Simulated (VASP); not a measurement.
# Li3Ag (Fm-3m) in VASP: a series of runs, part 2 of 2

VASP 6.6.1.

## 4. Single point, r2SCAN

POSCAR

```
Li3Ag
1.0
    0.0000000000      3.2019500000      3.2019500000
    3.2019500000      0.0000000000      3.2019500000
    3.2019500000      3.2019500000      0.0000000000
Li Ag
3 1
Direct
    0.2500000000      0.2500000000      0.2500000000
    0.7500000000      0.7500000000      0.7500000000
    0.5000000000      0.5000000000      0.5000000000
    0.0000000000      0.0000000000      0.0000000000
```

INCAR.step1

```
SYSTEM = Li3Ag
ALGO = Normal ; EDIFF = 1E-5
ENCUT = 830 ; GGA = PE
GGA_COMPAT = .False. ; ISMEAR = 1
LASPH = .True. ; LCHARG = .False.
LREAL = .False. ; LWAVE = .True.
NBANDS = 18 ; NELM = 120
PREC = Accurate ; SIGMA = 0.1
```

INCAR.step2

```
SYSTEM = Li3Ag
ALGO = Normal ; EDIFF = 1E-6
ENCUT = 830 ; GGA_COMPAT = .False.
ISIF = 2 ; ISMEAR = 1
ISTART = 1 ; LASPH = .True.
LCHARG = .False. ; LMIXTAU = .True.
LREAL = .False. ; LWAVE = .False.
METAGGA = R2SCAN ; NBANDS = 18
NELM = 120 ; PREC = Accurate
SIGMA = 0.1
```

KPOINTS

```
k-points
0
Gamma
  6 6 6
  0 0 0
```

Potentials or basis: VASP PAW PBE potentials, release 64 (Li_sv, Ag).

Launch:

```bash
$ cat potpaw_PBE.64/Li_sv/POTCAR potpaw_PBE.64/Ag/POTCAR > POTCAR
$ cp INCAR.step1 INCAR
$ mpirun -np 1 vasp_std > vasp.out
$ cp INCAR.step2 INCAR
$ mpirun -np 1 vasp_std > vasp.out
```

OUTCAR:

```text
SYSTEM = Li3Ag
   EDIFF = 1E-6
   ENCUT = 830
   ISIF = 2
   ISMEAR = 1
   ISTART = 1
   LASPH = .True.
   LREAL = .False.
   METAGGA = R2SCAN
   NELM = 120
   PREC = Accurate

 ion  position               nearest neighbor table
   1  0.250  0.250  0.250-   4 2.77   4 2.77   4 2.77   4 2.77
   2  0.750  0.750  0.750-   4 2.77   4 2.77   4 2.77   4 2.77
   3  0.500  0.500  0.500-
   4  0.000  0.000  0.000-   2 2.77   2 2.77   2 2.77   1 2.77   2 2.77   1 2.77   1 2.77   1 2.77

  LATTYP: Found a face centered cubic cell.
 ALAT       =     6.4039000000

  Lattice vectors:

 A1 = (   0.0000000000,   3.2019500000,   3.2019500000)
 A2 = (   3.2019500000,   0.0000000000,   3.2019500000)
 A3 = (   3.2019500000,   3.2019500000,   0.0000000000)

Analysis of symmetry for initial positions (statically):
=====================================================================
 Subroutine PRICEL returns:
 Original cell was already a primitive cell.

 Routine SETGRP: Setting up the symmetry group for a
 face centered cubic supercell.

 Subroutine GETGRP returns: Found 48 space group operations
 (whereof 48 operations were pure point group operations)
 out of a pool of 48 trial point group operations.

The static configuration has the point symmetry O_h .

Analysis of symmetry for dynamics (positions and initial velocities):
=====================================================================
 Subroutine PRICEL returns:
 Original cell was already a primitive cell.

 Routine SETGRP: Setting up the symmetry group for a
 face centered cubic supercell.

 Subroutine GETGRP returns: Found 48 space group operations
 (whereof 48 operations were pure point group operations)
[... 112 lines left out ...]
   ISMEAR =     1;   SIGMA  =   0.10  broadening in eV -4-tet -1-fermi 0-gaus
   EFERMI_NEDOS =   21; number of points for ismear=-14 and -15
   IALGO  =     38    algorithm
   IMIX   =      4    mixing-type and parameters
     AMIX     =   0.40;   BMIX     =  1.00
     AMIX_MAG =   1.60;   BMIX_MAG =  1.00
  volume/ion in A,a.u.               =      16.41       110.77
  Fermi-wavevector in a.u.,A,eV,Ry     =   1.101523  2.081577 16.508672  1.213353
  Thomas-Fermi vector in A             =   2.237952
   LORBIT       =      0    0 simple, 1 ext, 2 COOP (PROOUT), +10 PAW based schemes
   METAGGA = R2SCAN    functional components
   LHFCALC =     F    Hartree Fock is set to
   AEXX    =    0.0000 exact exchange contribution
   IVDW    =     0    specifies the selected vdW correction
   LEPSILON=     F    determine dielectric tensor
   LRPA    =     F    only Hartree local field effects (RPA)
 non-spin polarized calculation
 Methfessel and Paxton  Order N= 1 SIGMA  =   0.10
  energy-cutoff  :      830.00
  volume of cell :       65.66
 maximum number of plane-waves:      3593
 NGX is ok and might be reduce to    48
   NGX = 21   NGY = 21   NGZ = 21

 number of electron      20.0000006 magnetization

 Free energy of the ion-electron system (eV)
  ---------------------------------------------------
  ext. energy  EPLUGINS =         0.00000000
  ---------------------------------------------------
  free energy    TOTEN  =       -28.98200799 eV

  energy without entropy =      -28.98383046  energy(sigma->0) =      -28.98261548

 E-fermi :   3.1788     XC(G=0):  -9.4403

 val. band max:        3.1202171523   @ k =   0.5000   0.3333   0.0000
 cond. band min:       3.2578557927   @ k =   0.5000   0.5000   0.0000
 fundamental gap:      0.1376386403
 Fermi energy:         3.1787799366

 k-point     1 :       0.0000    0.0000    0.0000
  band No.  band energies     occupation
      1     -44.8498      2.00000
      2     -44.5126      2.00000
      3     -44.5022      2.00000
      4      -2.3139      2.00000
      5      -1.8881      2.00000
      6      -1.8881      2.00000
[... 313 lines left out ...]
      5      -1.8303      2.00000
      6      -1.6828      2.00000
[... 10 lines left out ...]
     17      14.5800      0.00000
     18      15.0201      0.00000

------------------------ aborting loop because EDIFF is reached ----------------------------------------

  FORCE on cell =-STRESS in cart. coord.  units (eV):
  Direction    XX          YY          ZZ          XY          YZ          ZX
  --------------------------------------------------------------------------------------
  -------------------------------------------------------------------------------------
  Total        0.0735612      0.0735612      0.0735612     -0.0000000      0.0000000      0.0000000
  in kB        1.7950872      1.7950872      1.7950872     -0.0000000      0.0000000      0.0000000
  external PRESSURE =       1.7950872 kB  Pullay stress =       0.0000000 kB

 VOLUME and BASIS-vectors are now :
 -----------------------------------------------------------------------------
  energy-cutoff  :      830.00
  volume of cell :       65.66
      direct lattice vectors                 reciprocal lattice vectors
     0.000000000  3.201950000  3.201950000    -0.156154843  0.156154843  0.156154843
     3.201950000  0.000000000  3.201950000     0.156154843 -0.156154843  0.156154843
     3.201950000  3.201950000  0.000000000     0.156154843  0.156154843 -0.156154843

 POSITION                                       TOTAL-FORCE (eV/Angst)
 -----------------------------------------------------------------------------------
      1.60098      1.60098      1.60098        -0.000000     -0.000000     -0.000000
      4.80293      4.80293      4.80293         0.000000      0.000000      0.000000
      3.20195      3.20195      3.20195         0.000000     -0.000000     -0.000000
      0.00000      0.00000      0.00000         0.000000     -0.000000     -0.000000
 -----------------------------------------------------------------------------------
    total drift:                               -0.000000     -0.000000     -0.000000

  FREE ENERGIE OF THE ION-ELECTRON SYSTEM (eV)
  ---------------------------------------------------
  free  energy   TOTEN  =       -28.9820079864 eV

  energy  without entropy=      -28.9838304553  energy(sigma->0) =      -28.98261548
```

OUTCAR.step1:

```text
SYSTEM = Li3Ag
   EDIFF = 1E-5
   ENCUT = 830
   GGA = PE
   ISMEAR = 1
[... 554 lines left out ...]
      1.60098      1.60098      1.60098         0.000000      0.000000      0.000000
      4.80293      4.80293      4.80293        -0.000000     -0.000000     -0.000000
      3.20195      3.20195      3.20195        -0.000000     -0.000000     -0.000000
      0.00000      0.00000      0.00000        -0.000000     -0.000000     -0.000000
 -----------------------------------------------------------------------------------
    total drift:                               -0.000000     -0.000000     -0.000000

  FREE ENERGIE OF THE ION-ELECTRON SYSTEM (eV)
  ---------------------------------------------------
  free  energy   TOTEN  =        -9.0517631796 eV

  energy  without entropy=       -9.0534191139  energy(sigma->0) =       -9.05231516
```

OSZICAR.step1:

```text
N       E                     dE             d eps       ncg     rms          rms(c)
DAV:   1     0.128860763071E+03    0.12886E+03   -0.12027E+04   576   0.158E+03
DAV:   2     0.301637955387E+01   -0.12584E+03   -0.11780E+03   602   0.317E+02
DAV:   3    -0.948671732914E+01   -0.12503E+02   -0.12377E+02  1086   0.610E+01
DAV:   4    -0.981185229869E+01   -0.32513E+00   -0.32462E+00   708   0.139E+01
DAV:   5    -0.982379583320E+01   -0.11944E-01   -0.11941E-01   878   0.186E+00    0.558E+00
DAV:   6    -0.911575784982E+01    0.70804E+00   -0.34896E+00   608   0.164E+01    0.276E+00
DAV:   7    -0.906083917393E+01    0.54919E-01   -0.23292E-01   622   0.381E+00    0.655E-01
DAV:   8    -0.905339108291E+01    0.74481E-02   -0.11321E-02   742   0.771E-01    0.206E-01
DAV:   9    -0.905175141350E+01    0.16397E-02   -0.29503E-03   832   0.388E-01    0.352E-02
DAV:  10    -0.905176342450E+01   -0.12011E-04   -0.80889E-05   728   0.668E-02    0.704E-03
DAV:  11    -0.905176317961E+01    0.24489E-06   -0.25505E-06   388   0.119E-02
   1 F= -.90517632E+01 E0= -.90523152E+01  d E =0.165593E-02
```

Wall time 2.9 min (1 thread of Intel Xeon 8481C, shared host); peak memory 0.37 GiB.

Results:

```yaml
Free_energy: -28.9820 eV
Pressure: 0.2 GPa
Band_gap_on_the_k_mesh: zero (bands 10 and 11 overlap by 4.85 eV)
```

Caveat: the PAW data sets were made with another functional, which shifts forces and pressure a little.

The gap in the log of VASP goes by the Fermi energy; the results here count the filled bands.